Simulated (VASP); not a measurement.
# ZnSe (F-43m) in VASP: single point with PBE0

Aim: the single point of ZnSe with PBE0.

Program: VASP 6.6.1. These are calculated values, not measurements. Logs are shortened: lines on timing, memory, paths and dates and some standing lists are left out, and cuts for length are marked.

### Step 1. The cell of the first run

The structure is cubic, space group F-43m (No. 216). The conventional cell has a = 5.668 Å, b = 5.668 Å, c = 5.668 Å, α = 90.00°, β = 90.00°, γ = 90.00°. Within 3.2 Å of Zn (site symmetry -43m) lie 4 Se at 2.45 Å. Within 3.2 Å of Se (site symmetry -43m) lie 4 Zn at 2.45 Å.

### Step 2. Single point, PBE0, non-collinear spin, zero start, spin-orbit coupling

Input file POSCAR:

```
ZnSe
1.0
    0.0000000000      2.8338000000      2.8338000000
    2.8338000000      0.0000000000      2.8338000000
    2.8338000000      2.8338000000      0.0000000000
Zn Se
1 1
Direct
    0.0000000000      0.0000000000      0.0000000000
    0.2500000000      0.2500000000      0.2500000000
```

Input file INCAR.step1:

```
SYSTEM = ZnSe
ALGO = Normal ; EDIFF = 1E-5
ENCUT = 520 ; GGA = PE
GGA_COMPAT = .False. ; ISIF = 2
ISMEAR = -1 ; LASPH = .True.
LORBIT = 11 ; LORBMOM = .True.
LREAL = .False. ; LSORBIT = .True.
LUSENCCL = .False. ; LWAVE = .True.
MAGMOM = 0 0 0 0 0 0 ; NBANDS = 30
NELM = 150 ; PREC = Accurate
SIGMA = 0.02
```

Input file INCAR.step2:

```
SYSTEM = ZnSe
AEXX = 0.25 ; ALGO = Normal
EDIFF = 1E-6 ; ENCUT = 520
GGA = PE ; GGA_COMPAT = .False.
ISIF = 2 ; ISMEAR = -1
ISTART = 1 ; LASPH = .True.
LCHARG = .True. ; LHFCALC = .True.
LORBIT = 11 ; LORBMOM = .True.
LREAL = .False. ; LSORBIT = .True.
LUSENCCL = .False. ; LVHAR = .True.
LWAVE = .False. ; MAGMOM = 0 0 0 0 0 0
NBANDS = 30 ; NELM = 150
PREC = Accurate ; PRECFOCK = Normal
SIGMA = 0.02
```

Input file KPOINTS:

```
k-points
0
Gamma
  4 4 4
  0 0 0
```

Potentials or basis: VASP PAW PBE potentials, release 64 (Zn, Se).

Launch:

```sh
> cat potpaw_PBE.64/Zn/POTCAR potpaw_PBE.64/Se/POTCAR > POTCAR
> cp INCAR.step1 INCAR
> mpirun -np 1 vasp_ncl > vasp.out
> cp INCAR.step2 INCAR
> mpirun -np 1 vasp_ncl > vasp.out
```

OUTCAR:

```text
SYSTEM = ZnSe
   AEXX = 0.25
   EDIFF = 1E-6
   ENCUT = 520
   GGA = PE
   ISIF = 2
   ISMEAR = -1
   ISTART = 1
   LASPH = .True.
   LHFCALC = .True.
   LORBIT = 11
   LREAL = .False.
   LSORBIT = .True.
   NELM = 150
   PREC = Accurate
   PRECFOCK = Normal

 ion  position               nearest neighbor table
   1  0.000  0.000  0.000-   2 2.45   2 2.45   2 2.45   2 2.45
   2  0.250  0.250  0.250-   1 2.45   1 2.45   1 2.45   1 2.45

  LATTYP: Found a face centered cubic cell.
 ALAT       =     5.6676000000

  Lattice vectors:

 A1 = (   0.0000000000,   2.8338000000,   2.8338000000)
 A2 = (   2.8338000000,   0.0000000000,   2.8338000000)
 A3 = (   2.8338000000,   2.8338000000,   0.0000000000)

Analysis of symmetry for initial positions (statically):
=====================================================================
 Subroutine PRICEL returns:
 Original cell was already a primitive cell.

 Routine SETGRP: Setting up the symmetry group for a
 face centered cubic supercell.

 Subroutine GETGRP returns: Found 24 space group operations
 (whereof 24 operations were pure point group operations)
 out of a pool of 48 trial point group operations.

The static configuration has the point symmetry T_d .

Analysis of symmetry for dynamics (positions and initial velocities):
=====================================================================
 Subroutine PRICEL returns:
 Original cell was already a primitive cell.

 Routine SETGRP: Setting up the symmetry group for a
 face centered cubic supercell.

 Subroutine GETGRP returns: Found 24 space group operations
 (whereof 24 operations were pure point group operations)
 out of a pool of 48 trial point group operations.

The dynamic configuration has the point symmetry T_d .

Analysis of structural, dynamic, and magnetic symmetry:
=====================================================================
 Subroutine PRICEL returns:
 Original cell was already a primitive cell.

 Routine SETGRP: Setting up the symmetry group for a
 face centered cubic supercell.

 Subroutine GETGRP returns: Found 24 space group operations
 (whereof 24 operations were pure point group operations)
 out of a pool of 48 trial point group operations.

The overall configuration has the point symmetry T_d .

 Subroutine INISYM returns: Found 24 space group operations
 (whereof 24 operations are pure point group operations),
 and found     1 'primitive' translations

----------------------------------------------------------------------------------------

                                     Primitive cell

  volume of cell :      45.5132

  direct lattice vectors                    reciprocal lattice vectors
     0.000000000  2.833800000  2.833800000    -0.176441527  0.176441527  0.176441527
     2.833800000  0.000000000  2.833800000     0.176441527 -0.176441527  0.176441527
     2.833800000  2.833800000  0.000000000     0.176441527  0.176441527 -0.176441527

  length of vectors
     4.007598393  4.007598393  4.007598393     0.305605690  0.305605690  0.305605690

  position of ions in fractional coordinates (direct lattice)
     0.000000000  0.000000000  0.000000000
     0.250000000  0.250000000  0.250000000

  ion indices of the primitive-cell ions
   primitive index   ion index
                 1           1
                 2           2

----------------------------------------------------------------------------------------

 KPOINTS: k-points

Automatic generation of k-mesh.
 Grid dimensions read from file:
 generate k-points for:    4    4    4

 Generating k-lattice:

  Cartesian coordinates                     Fractional coordinates (reciprocal lattice)
    -0.044110382  0.044110382  0.044110382     0.250000000  0.000000000  0.000000000
     0.044110382 -0.044110382  0.044110382     0.000000000  0.250000000  0.000000000
     0.044110382  0.044110382 -0.044110382     0.000000000  0.000000000  0.250000000

  Length of vectors
     0.076401422  0.076401422  0.076401422

  Shift w.r.t. Gamma in fractional coordinates (k-lattice)
     0.000000000  0.000000000  0.000000000

 Subroutine IBZKPT returns following result:
 ===========================================

 Found     10 irreducible k-points:

 Following reciprocal coordinates:
            Coordinates               Weight
  0.000000  0.000000  0.000000      1.000000
  0.250000  0.000000  0.000000      4.000000
 -0.250000  0.000000  0.000000      4.000000
[... 42 lines left out ...]
   IALGO  =     38    algorithm
   IMIX   =      1    mixing-type and parameters
     AMIX     =   0.40;   BMIX     =  1.00
     AMIX_MAG =   1.60;   BMIX_MAG =  1.00
  volume/ion in A,a.u.               =      22.76       153.57
  Fermi-wavevector in a.u.,A,eV,Ry     =   1.201673  2.270834 19.647073  1.444019
  Thomas-Fermi vector in A             =   2.337476
   LORBIT       =     11    0 simple, 1 ext, 2 COOP (PROOUT), +10 PAW based schemes
   GGA     = PE    functional components
   LHFCALC =     T    Hartree Fock is set to
   PRECFOCK=normal    Normal, Fast or Accurate (Low or Medium for compatibility)
   ENCUT4O =  -1.0   cutoff for four orbital integrals eV
   NKREDX  =     1    reduce k-point grid by
   NKREDY  =     1    reduce k-point grid by
   NKREDZ  =     1    reduce k-point grid by
   AEXX    =    0.2500 exact exchange contribution
   HFSCREEN=    0.0000 screening length (either q_TF or 0.3 A-1)
   HFSCREENC=   0.0000 screening length for correlation (either q_TF or 0.3 A-1)
   ENCUTFOCK=  -1.0 apply spherical cutoff to Coloumb kernel
   IVDW    =     0    specifies the selected vdW correction
   LEPSILON=     F    determine dielectric tensor
   LRPA    =     F    only Hartree local field effects (RPA)
  energy-cutoff  :      520.00
  volume of cell :       45.51
 maximum number of plane-waves:      2486
 NGX is ok and might be reduce to    30
  NGX = 24; NGY = 24; NGZ = 24

 number of electron      18.0000012 magnetization       0.0000000     -0.0000000      0.0000000

 number of electron      18.0000012 magnetization      -0.0000000      0.0000000     -0.0000000

 Free energy of the ion-electron system (eV)
  ---------------------------------------------------
  ext. energy  EPLUGINS =         0.00000000
  ---------------------------------------------------
  free energy    TOTEN  =        -7.97446766 eV

  energy without entropy =       -7.97446766  energy(sigma->0) =       -7.97446766

 E-fermi :   1.2099     XC(G=0):  -7.3505

 val. band max:        0.7300655151   @ k =   0.0000   0.0000   0.0000
 cond. band min:       3.7250977153   @ k =   0.0000   0.0000   0.0000
 fundamental gap:      2.9950322001
 Fermi energy:         1.2098679626

 k-point     1 :       0.0000    0.0000    0.0000
  band No.  band energies     occupation
      1     -13.8233      1.00000
      2     -13.8233      1.00000
      3      -7.7691      1.00000
      4      -7.7691      1.00000
      5      -7.7691      1.00000
      6      -7.7691      1.00000
[... 319 lines left out ...]
     29      16.6063      0.00000
     30      16.6669      0.00000

------------------------ aborting loop because EDIFF is reached ----------------------------------------

  FORCE on cell =-STRESS in cart. coord.  units (eV):
  Direction    XX          YY          ZZ          XY          YZ          ZX
  --------------------------------------------------------------------------------------
  -------------------------------------------------------------------------------------
  Total        0.3297537      0.3297537      0.3297537      0.0000000     -0.0000000      0.0000000
  in kB       11.6081393     11.6081393     11.6081393      0.0000000     -0.0000000      0.0000000
  external PRESSURE =      11.6081393 kB  Pullay stress =       0.0000000 kB

 VOLUME and BASIS-vectors are now :
 -----------------------------------------------------------------------------
  energy-cutoff  :      520.00
  volume of cell :       45.51
      direct lattice vectors                 reciprocal lattice vectors
     0.000000000  2.833800000  2.833800000    -0.176441527  0.176441527  0.176441527
     2.833800000  0.000000000  2.833800000     0.176441527 -0.176441527  0.176441527
     2.833800000  2.833800000  0.000000000     0.176441527  0.176441527 -0.176441527

 POSITION                                       TOTAL-FORCE (eV/Angst)
 -----------------------------------------------------------------------------------
      0.00000      0.00000      0.00000         0.000000      0.000000      0.000000
      1.41690      1.41690      1.41690        -0.000000     -0.000000     -0.000000
 -----------------------------------------------------------------------------------
    total drift:                                0.000006      0.000010      0.000001

  FREE ENERGIE OF THE ION-ELECTRON SYSTEM (eV)
  ---------------------------------------------------
  free  energy   TOTEN  =        -7.9744676646 eV

  energy  without entropy=       -7.9744676646  energy(sigma->0) =       -7.97446766

 orbital moment (x)

 # of ion     p       d       tot
 ----------------------------------------
  1         0.000  -0.000  -0.000
  2         0.000  -0.000   0.000
 ----------------------------------------
            0.000  -0.000   0.000

 orbital moment (y)

 # of ion     p       d       tot
 ----------------------------------------
  1        -0.000  -0.000  -0.000
  2         0.000  -0.000   0.000
 ----------------------------------------
            0.000  -0.000  -0.000

 orbital moment (z)

 # of ion     p       d       tot
 ----------------------------------------
  1         0.000  -0.000  -0.000
  2         0.000  -0.000   0.000
 ----------------------------------------
            0.000  -0.000  -0.000

 Spin-Orbit-Coupling matrix elements

 Ion:    1  E_soc:     -0.0077412
 l=   1
     0.0000000    -0.0004146    -0.0004146
    -0.0004146     0.0000000    -0.0004146
    -0.0004146    -0.0004146     0.0000000
 l=   2
     0.0000000    -0.0001807     0.0000000    -0.0001807    -0.0006949
    -0.0001807     0.0000000    -0.0005212    -0.0001807    -0.0001737
     0.0000000    -0.0005212     0.0000000    -0.0005212     0.0000000
    -0.0001807    -0.0001807    -0.0005212     0.0000000    -0.0001737
    -0.0006949    -0.0001737     0.0000000    -0.0001737     0.0000000
 l=   3
     0.0000000     0.0000000     0.0000000     0.0000000     0.0000000     0.0000000     0.0000000
     0.0000000     0.0000000     0.0000000     0.0000000     0.0000000     0.0000000     0.0000000
     0.0000000     0.0000000     0.0000000     0.0000000     0.0000000     0.0000000     0.0000000
     0.0000000     0.0000000     0.0000000     0.0000000     0.0000000     0.0000000     0.0000000
     0.0000000     0.0000000     0.0000000     0.0000000     0.0000000     0.0000000     0.0000000
     0.0000000     0.0000000     0.0000000     0.0000000     0.0000000     0.0000000     0.0000000
     0.0000000     0.0000000     0.0000000     0.0000000     0.0000000     0.0000000     0.0000000

 Ion:    2  E_soc:     -0.0348522
 l=   1
     0.0000000    -0.0058019    -0.0058019
    -0.0058019     0.0000000    -0.0058019
    -0.0058019    -0.0058019     0.0000000
 l=   2
     0.0000000    -0.0000038     0.0000000    -0.0000038    -0.0000030
    -0.0000038     0.0000000    -0.0000022    -0.0000038    -0.0000007
     0.0000000    -0.0000022     0.0000000    -0.0000022     0.0000000
    -0.0000038    -0.0000038    -0.0000022     0.0000000    -0.0000007
    -0.0000030    -0.0000007     0.0000000    -0.0000007     0.0000000
 l=   3
     0.0000000     0.0000000     0.0000000     0.0000000     0.0000000     0.0000000     0.0000000
     0.0000000     0.0000000     0.0000000     0.0000000     0.0000000     0.0000000     0.0000000
     0.0000000     0.0000000     0.0000000     0.0000000     0.0000000     0.0000000     0.0000000
     0.0000000     0.0000000     0.0000000     0.0000000     0.0000000     0.0000000     0.0000000
     0.0000000     0.0000000     0.0000000     0.0000000     0.0000000     0.0000000     0.0000000
     0.0000000     0.0000000     0.0000000     0.0000000     0.0000000     0.0000000     0.0000000
     0.0000000     0.0000000     0.0000000     0.0000000     0.0000000     0.0000000     0.0000000

 total charge

# of ion       s       p       d       tot
------------------------------------------
    1        0.491   0.443   9.824  10.757
    2        1.437   2.507   0.026   3.971
--------------------------------------------------
tot          1.928   2.949   9.850  14.728

 magnetization (x)

# of ion       s       p       d       tot
------------------------------------------
    1        0.000   0.000   0.000   0.000
    2        0.000  -0.000  -0.000  -0.000
--------------------------------------------------
tot          0.000   0.000   0.000   0.000

 magnetization (y)

# of ion       s       p       d       tot
------------------------------------------
    1        0.000   0.000   0.000   0.000
    2        0.000  -0.000   0.000  -0.000
--------------------------------------------------
tot          0.000   0.000   0.000   0.000

 magnetization (z)

# of ion       s       p       d       tot
------------------------------------------
    1        0.000  -0.000  -0.000   0.000
    2       -0.000   0.000  -0.000   0.000
--------------------------------------------------
tot          0.000  -0.000  -0.000   0.000
```

Wall time 24 min (1 × NVIDIA H100 80GB with 1 thread of AMD EPYC 7R13 (Zen 3), shared host); peak memory 1.3 GiB.

Results:

| Quantity | Value |
| --- | --- |
| Free energy | -7.9745 eV |
| Pressure | 1.2 GPa |
| Net moment | 0.00 μB per cell |
| Valence electrons inside the program's atomic spheres | Zn 10.76; Se 3.97 |

Moments on the atoms (μB; x, y, z):
```
Zn  0.00 0.00 0.00
Se  0.00 0.00 0.00
```

Caveat: the k points lie up to 0.48 Å⁻¹ apart; the PAW data sets were made with another functional, which shifts forces and pressure a little.
